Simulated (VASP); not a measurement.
# ZrPbO3 (P4/mmm) in VASP: a series of runs, part 2 of 3

VASP 6.6.1.

## (3) Single point, r2SCAN (strain -0.040 along x and y, +0.040 along z)

POSCAR reads:

```
ZrPbO3
1.0
    4.0405756800      0.0000000000      0.0000000000
    0.0000000000      4.0405756800      0.0000000000
    0.0000000000      0.0000000000      4.3772903200
Zr Pb O
1 1 3
Direct
    0.0000000000      0.0000000000      0.0000000000
    0.5000000000      0.5000000000      0.5000000000
    0.5000000000      0.0000000000      0.0000000000
    0.0000000000      0.0000000000      0.5000000000
    0.0000000000      0.5000000000      0.0000000000
```

INCAR.step1 reads:

```
  PREC = Accurate
  ENCUT = 520
  ISMEAR = 0
  SIGMA = 0.05
  LREAL = F
  LASPH = T
  NELM = 60
  NBANDS = 30
  GGA = PE
  ALGO = Normal
  EDIFF = 1E-4
  LWAVE = T
  LCHARG = F
```

INCAR.step2 reads:

```
  PREC = Accurate
  ENCUT = 520
  EDIFF = 1E-6
  ISMEAR = 0
  SIGMA = 0.05
  LREAL = F
  LASPH = T
  NELM = 60
  ALGO = Normal
  ISIF = 2
  LWAVE = F
  LCHARG = F
  METAGGA = R2SCAN
  LMIXTAU = T
  NBANDS = 30
  ISTART = 1
```

KPOINTS reads:

```
Automatic mesh
0
Gamma
  6 6 6
```

Potentials or basis: VASP PAW PBE potentials, release 64 (Zr_sv, Pb_d, O).

On the command line:

```bash
> cat potpaw_PBE.64/Zr_sv/POTCAR potpaw_PBE.64/Pb_d/POTCAR potpaw_PBE.64/O/POTCAR > POTCAR
> cp INCAR.step1 INCAR
> mpirun -np 1 vasp_std > vasp.out
> cp INCAR.step2 INCAR
> mpirun -np 1 vasp_std > vasp.out
```

OUTCAR:

```text
PREC = Accurate
   ENCUT = 520
   EDIFF = 1E-6
   ISMEAR = 0
   LREAL = F
   LASPH = T
   NELM = 60
   ISIF = 2
   METAGGA = R2SCAN
   ISTART = 1

 ion  position               nearest neighbor table
   1  0.000  0.000  0.000-   3 2.02   5 2.02   5 2.02   3 2.02   4 2.19   4 2.19   2 3.60   2 3.60
                             2 3.60   2 3.60   2 3.60   2 3.60   2 3.60   2 3.60
   2  0.500  0.500  0.500-   4 2.86   4 2.86   4 2.86   4 2.86   5 2.98   3 2.98   3 2.98   3 2.98
                             5 2.98   5 2.98   5 2.98   3 2.98   1 3.60   1 3.60   1 3.60   1 3.60
   3  0.500  0.000  0.000-   1 2.02   1 2.02   2 2.98   2 2.98   2 2.98   2 2.98
   4  0.000  0.000  0.500-   1 2.19   1 2.19   2 2.86   2 2.86   2 2.86   2 2.86
   5  0.000  0.500  0.000-   1 2.02   1 2.02   2 2.98   2 2.98   2 2.98   2 2.98

  LATTYP: Found a simple tetragonal cell.
 ALAT       =     4.0405756800
 C/A-ratio  =     1.0833333333

  Lattice vectors:

 A1 = (   4.0405756800,   0.0000000000,   0.0000000000)
 A2 = (   0.0000000000,   4.0405756800,   0.0000000000)
 A3 = (   0.0000000000,   0.0000000000,   4.3772903200)

Analysis of symmetry for initial positions (statically):
[... 174 lines left out ...]
  ---------------------------------------------------
  free energy    TOTEN  =      -110.14428544 eV

  energy without entropy =     -110.14428544  energy(sigma->0) =     -110.14428544

 E-fermi :   5.5540     XC(G=0): -11.6155

 val. band max:        5.3301509507   @ k =   0.5000   0.0000   0.0000
 cond. band min:       7.8973279054   @ k =   0.5000   0.0000   0.0000
 fundamental gap:      2.5671769547
 Fermi energy:         5.5540409334

 k-point     1 :       0.0000    0.0000    0.0000
  band No.  band energies     occupation
      1     -43.1628      2.00000
      2     -20.6848      2.00000
      3     -20.6848      2.00000
      4     -20.5808      2.00000
      5     -12.6169      2.00000
      6     -12.2715      2.00000
[... 781 lines left out ...]
     29      14.7000      0.00000
     30      16.8646      0.00000

 [... further k-points ...]
[... 5 lines left out ...]
  --------------------------------------------------------------------------------------
  -------------------------------------------------------------------------------------
  Total        4.0271930      4.0271930     -3.7339819      0.0000000      0.0000000     -0.0000000
  in kB       90.2861602     90.2861602    -83.7126231      0.0000000      0.0000000     -0.0000000
  external PRESSURE =      32.2865658 kB  Pullay stress =       0.0000000 kB

 VOLUME and BASIS-vectors are now :
 -----------------------------------------------------------------------------
  energy-cutoff  :      520.00
  volume of cell :       71.46
      direct lattice vectors                 reciprocal lattice vectors
     4.040575680  0.000000000  0.000000000     0.247489486  0.000000000  0.000000000
     0.000000000  4.040575680  0.000000000     0.000000000  0.247489486  0.000000000
     0.000000000  0.000000000  4.377290320     0.000000000  0.000000000  0.228451834

 POSITION                                       TOTAL-FORCE (eV/Angst)
 -----------------------------------------------------------------------------------
      0.00000      0.00000      0.00000         0.000000      0.000000      0.000000
      2.02029      2.02029      2.18865         0.000000      0.000000      0.000000
      2.02029      0.00000      0.00000         0.000000      0.000000      0.000000
      0.00000      0.00000      2.18865         0.000000      0.000000      0.000000
      0.00000      2.02029      0.00000         0.000000      0.000000      0.000000
 -----------------------------------------------------------------------------------
    total drift:                                0.000000     -0.000000      0.000000

  FREE ENERGIE OF THE ION-ELECTRON SYSTEM (eV)
  ---------------------------------------------------
  free  energy   TOTEN  =      -110.1442854378 eV

  energy  without entropy=     -110.1442854378  energy(sigma->0) =     -110.14428544
```

OUTCAR.step1:

```text
PREC = Accurate
   ENCUT = 520
   ISMEAR = 0
   LREAL = F
[... 1027 lines left out ...]
      2.02029      2.02029      2.18865         0.000000      0.000000      0.000000
      2.02029      0.00000      0.00000         0.000000      0.000000      0.000000
      0.00000      0.00000      2.18865         0.000000      0.000000      0.000000
      0.00000      2.02029      0.00000         0.000000      0.000000      0.000000
 -----------------------------------------------------------------------------------
    total drift:                                0.000000     -0.000000      0.000000

  FREE ENERGIE OF THE ION-ELECTRON SYSTEM (eV)
  ---------------------------------------------------
  free  energy   TOTEN  =       -38.9602275001 eV

  energy  without entropy=      -38.9602275001  energy(sigma->0) =      -38.96022750
```

Wall time 2.1 min (1 thread of Intel Xeon 6975P-C (Granite Rapids), shared host); peak memory 0.23 GiB.

Results:

- Free energy: -110.1443 eV
- Pressure: 3.2 GPa
- Band gap on the k mesh: 2.57 eV, direct

Caveat: the cell differs from its parent crystal (strain -0.040 along x and y, +0.040 along z); the PAW data sets were made with another functional, which shifts forces and pressure a little; spin-orbit coupling is left out, which moves the levels of the heavy elements.

## (4) Single point, r2SCAN (strain -0.040 along x and y, +0.080 along z)

Changes to POSCAR since step 3:

```diff
@@ -4,3 +4,3 @@
     0.0000000000      4.0405756800      0.0000000000
-    0.0000000000      0.0000000000      4.3772903200
+    0.0000000000      0.0000000000      4.5456476400
 Zr Pb O
```

INCAR.step1 reads:

```
SYSTEM = ZrPbO3
ALGO = Normal
EDIFF = 1E-4
ENCUT = 520
GGA = PE
ISMEAR = 0
LASPH = .TRUE.
LCHARG = .FALSE.
LREAL = .FALSE.
LWAVE = .TRUE.
NBANDS = 30
NELM = 80
PREC = Accurate
SIGMA = 0.05
```

INCAR.step2 reads:

```
SYSTEM = ZrPbO3
ALGO = Normal
EDIFF = 1E-6
ENCUT = 520
ISIF = 2
ISMEAR = 0
ISTART = 1
LASPH = .TRUE.
LCHARG = .TRUE.
LELF = .TRUE.
LMIXTAU = .TRUE.
LREAL = .FALSE.
LVHAR = .TRUE.
LWAVE = .FALSE.
METAGGA = R2SCAN
NBANDS = 30
NELM = 80
PREC = Accurate
SIGMA = 0.05
```

KPOINTS reads:

```
k-points
0
G
  6 6 6
  0 0 0
```

Potentials or basis: VASP PAW PBE potentials, release 64 (Zr_sv, Pb_d, O).

On the command line:

```bash
> cat potpaw_PBE.64/Zr_sv/POTCAR potpaw_PBE.64/Pb_d/POTCAR potpaw_PBE.64/O/POTCAR > POTCAR
> cp INCAR.step1 INCAR
> mpirun -np 1 vasp_std > vasp.out
> cp INCAR.step2 INCAR
> mpirun -np 1 vasp_std > vasp.out
```

OUTCAR:

```text
SYSTEM = ZrPbO3
   EDIFF = 1E-6
   ENCUT = 520
   ISIF = 2
   ISMEAR = 0
   ISTART = 1
   LASPH = .TRUE.
   LREAL = .FALSE.
   METAGGA = R2SCAN
   NELM = 80
   PREC = Accurate

 ion  position               nearest neighbor table
   1  0.000  0.000  0.000-   3 2.02   5 2.02   5 2.02   3 2.02   4 2.27   4 2.27   2 3.65   2 3.65
                             2 3.65   2 3.65   2 3.65   2 3.65   2 3.65   2 3.65
   2  0.500  0.500  0.500-   4 2.86   4 2.86   4 2.86   4 2.86   5 3.04   3 3.04   3 3.04   3 3.04
                             5 3.04   5 3.04   5 3.04   3 3.04   1 3.65   1 3.65   1 3.65   1 3.65
   3  0.500  0.000  0.000-   1 2.02   1 2.02   2 3.04   2 3.04   2 3.04   2 3.04
   4  0.000  0.000  0.500-   1 2.27   1 2.27   2 2.86   2 2.86   2 2.86   2 2.86
   5  0.000  0.500  0.000-   1 2.02   1 2.02   2 3.04   2 3.04   2 3.04   2 3.04

  LATTYP: Found a simple tetragonal cell.
 ALAT       =     4.0405756800
 C/A-ratio  =     1.1250000000

  Lattice vectors:

 A1 = (   4.0405756800,   0.0000000000,   0.0000000000)
 A2 = (   0.0000000000,   4.0405756800,   0.0000000000)
 A3 = (   0.0000000000,   0.0000000000,   4.5456476400)

Analysis of symmetry for initial positions (statically):
=====================================================================
 Subroutine PRICEL returns:
 Original cell was already a primitive cell.

 Routine SETGRP: Setting up the symmetry group for a
 simple tetragonal supercell.

 Subroutine GETGRP returns: Found 16 space group operations
 (whereof 16 operations were pure point group operations)
 out of a pool of 16 trial point group operations.

The static configuration has the point symmetry D_4h.

Analysis of symmetry for dynamics (positions and initial velocities):
=====================================================================
 Subroutine PRICEL returns:
 Original cell was already a primitive cell.

 Routine SETGRP: Setting up the symmetry group for a
 simple tetragonal supercell.

 Subroutine GETGRP returns: Found 16 space group operations
 (whereof 16 operations were pure point group operations)
 out of a pool of 16 trial point group operations.

The dynamic configuration has the point symmetry D_4h.

 Subroutine INISYM returns: Found 16 space group operations
 (whereof 16 operations are pure point group operations),
 and found     1 'primitive' translations

----------------------------------------------------------------------------------------

                                     Primitive cell

  volume of cell :      74.2134

  direct lattice vectors                    reciprocal lattice vectors
     4.040575680  0.000000000  0.000000000     0.247489486  0.000000000  0.000000000
     0.000000000  4.040575680  0.000000000     0.000000000  0.247489486  0.000000000
     0.000000000  0.000000000  4.545647640     0.000000000  0.000000000  0.219990655

  length of vectors
     4.040575680  4.040575680  4.545647640     0.247489486  0.247489486  0.219990655

  position of ions in fractional coordinates (direct lattice)
     0.000000000  0.000000000  0.000000000
     0.500000000  0.500000000  0.500000000
     0.500000000  0.000000000  0.000000000
     0.000000000  0.000000000  0.500000000
     0.000000000  0.500000000  0.000000000

[... 25 lines left out ...]

  Shift w.r.t. Gamma in fractional coordinates (k-lattice)
     0.000000000  0.000000000  0.000000000

 Subroutine IBZKPT returns following result:
 ===========================================

 Found     40 irreducible k-points:

 Following reciprocal coordinates:
            Coordinates               Weight
  0.000000  0.000000  0.000000      1.000000
  0.166667  0.000000  0.000000      4.000000
  0.333333  0.000000  0.000000      4.000000
  0.500000  0.000000  0.000000      2.000000
  0.166667  0.166667  0.000000      4.000000
  0.333333  0.166667  0.000000      8.000000
[... 16 lines left out ...]
  0.333333  0.000000  0.333333      8.000000
  0.500000  0.000000  0.333333      4.000000
 [... further k-points ...]
   k-points           NKPTS =     40   k-points in BZ     NKDIM =     40   number of bands    NBANDS=     30
   number of dos      NEDOS =    301   number of ions     NIONS =      5
   total plane-waves  NPLWV =  32400
   dimension x,y,z NGX =    30 NGY =   30 NGZ =   36
   dimension x,y,z NGXF=    60 NGYF=   60 NGZF=   72
   ions per type =               1   1   3
   NGX,Y,Z   is equivalent  to a cutoff of  12.34, 12.34, 13.17 a.u.
   NGXF,Y,Z  is equivalent  to a cutoff of  24.69, 24.69, 26.33 a.u.
 SYSTEM =  ZrPbO3
   PREC   = accura    normal or accurate (medium, high low for compatibility)
   ISTART =      1    job   : 0-new  1-cont  2-samecut
   ICHARG =      0    charge: 1-file 2-atom 10-const
   ISPIN  =      1    spin polarized calculation?
   LNONCOLLINEAR =      F non collinear calculations
   LSORBIT =      F    spin-orbit coupling
   LASPH  =      T    aspherical Exc in radial PAW
   ENCUT  =  520.0 eV  38.22 Ry    6.18 a.u.   7.51  7.51  8.45*2*pi/ulx,y,z
   NELM   =     80;   NELMIN=  2; NELMDL=  0     # of ELM steps
   EDIFF  = 0.1E-05   stopping-criterion for ELM
   LREAL  =      F    real-space projection
   EDIFFG = 0.1E-04   stopping-criterion for IOM
   NSW    =      0    number of steps for IOM
   IBRION =     -1    ionic relax: 0-MD 1-quasi-New 2-CG
   NFREE  =      0    steps in history (QN), initial steepest desc. (CG)
   ISIF   =      2    stress and relaxation
   ISYM   =      2    0-nonsym 1-usesym 2-fastsym
   POTIM  = 0.5000    time-step for ionic-motion
   TEBEG  =    0.0;   TEEND  =   0.0 temperature during run
   PSTRESS=    0.0 pullay stress
   NELECT =      44.0000    total number of electrons
   NUPDOWN=      -1.0000    fix difference up-down
   EMIN   =  10.00;   EMAX   =-10.00  energy-range for DOS
   EFERMI =   0.00;   METHOD = LEGACY
   ISMEAR =     0;   SIGMA  =   0.05  broadening in eV -4-tet -1-fermi 0-gaus
   EFERMI_NEDOS =   21; number of points for ismear=-14 and -15
   IALGO  =     38    algorithm
   IMIX   =      4    mixing-type and parameters
     AMIX     =   0.40;   BMIX     =  1.00
     AMIX_MAG =   1.60;   BMIX_MAG =  1.00
  volume/ion in A,a.u.               =      14.84       100.16
  Fermi-wavevector in a.u.,A,eV,Ry     =   1.375303  2.598945 25.734843  1.891458
  Thomas-Fermi vector in A             =   2.500651
   LORBIT       =      0    0 simple, 1 ext, 2 COOP (PROOUT), +10 PAW based schemes
   METAGGA = R2SCAN    functional components
   LHFCALC =     F    Hartree Fock is set to
   AEXX    =    0.0000 exact exchange contribution
   IVDW    =     0    specifies the selected vdW correction
   LEPSILON=     F    determine dielectric tensor
   LRPA    =     F    only Hartree local field effects (RPA)
 non-spin polarized calculation
 Gauss-broadening in eV      SIGMA  =   0.05
  energy-cutoff  :      520.00
  volume of cell :       74.21
 maximum number of plane-waves:      2019
   NGX = 15   NGY = 15   NGZ = 17

 number of electron      43.9999989 magnetization

 Free energy of the ion-electron system (eV)
  ---------------------------------------------------
  ext. energy  EPLUGINS =         0.00000000
  ---------------------------------------------------
  free energy    TOTEN  =      -109.94266064 eV

  energy without entropy =     -109.94266064  energy(sigma->0) =     -109.94266064

 E-fermi :   5.3320     XC(G=0): -11.4007

 val. band max:        5.0291456685   @ k =   0.5000   0.5000   0.0000
 cond. band min:       7.3452837788   @ k =   0.5000   0.0000   0.0000
 fundamental gap:      2.3161381103
 Fermi energy:         5.3320178978

 k-point     1 :       0.0000    0.0000    0.0000
  band No.  band energies     occupation
      1     -43.7142      2.00000
      2     -21.1997      2.00000
      3     -21.1997      2.00000
      4     -21.1017      2.00000
      5     -12.9082      2.00000
      6     -12.5939      2.00000
[... 781 lines left out ...]
     29      13.8231      0.00000
     30      15.8208      0.00000

 [... further k-points ...]
[... 5 lines left out ...]
  --------------------------------------------------------------------------------------
  -------------------------------------------------------------------------------------
  Total        2.5769606      2.5769606     -6.9470803      0.0000000      0.0000000      0.0000000
  in kB       55.6334638     55.6334638   -149.9790655      0.0000000      0.0000000      0.0000000
  external PRESSURE =     -12.9040460 kB  Pullay stress =       0.0000000 kB

 VOLUME and BASIS-vectors are now :
 -----------------------------------------------------------------------------
  energy-cutoff  :      520.00
  volume of cell :       74.21
      direct lattice vectors                 reciprocal lattice vectors
     4.040575680  0.000000000  0.000000000     0.247489486  0.000000000  0.000000000
     0.000000000  4.040575680  0.000000000     0.000000000  0.247489486  0.000000000
     0.000000000  0.000000000  4.545647640     0.000000000  0.000000000  0.219990655

 POSITION                                       TOTAL-FORCE (eV/Angst)
 -----------------------------------------------------------------------------------
      0.00000      0.00000      0.00000         0.000000      0.000000      0.000000
      2.02029      2.02029      2.27282         0.000000      0.000000      0.000000
      2.02029      0.00000      0.00000         0.000000      0.000000      0.000000
      0.00000      0.00000      2.27282         0.000000      0.000000      0.000000
      0.00000      2.02029      0.00000         0.000000      0.000000      0.000000
 -----------------------------------------------------------------------------------
    total drift:                                0.000000     -0.000000      0.000000

  FREE ENERGIE OF THE ION-ELECTRON SYSTEM (eV)
  ---------------------------------------------------
  free  energy   TOTEN  =      -109.9426606400 eV

  energy  without entropy=     -109.9426606400  energy(sigma->0) =     -109.94266064
```

Run time: 2 min. Hardware: 1 thread of Intel Xeon 6975P-C (Granite Rapids), shared host; peak memory 0.24 GiB.

Results:

* Free energy: -109.9427 eV
* Pressure: -1.3 GPa
* Band gap on the k mesh: 2.32 eV, indirect (least direct gap 2.38 eV)

Caveat: the cell differs from its parent crystal (strain -0.040 along x and y, +0.080 along z); the PAW data sets were made with another functional, which shifts forces and pressure a little; spin-orbit coupling is left out, which moves the levels of the heavy elements. A k mesh can miss the band edges.

[end of part 2 of 3]
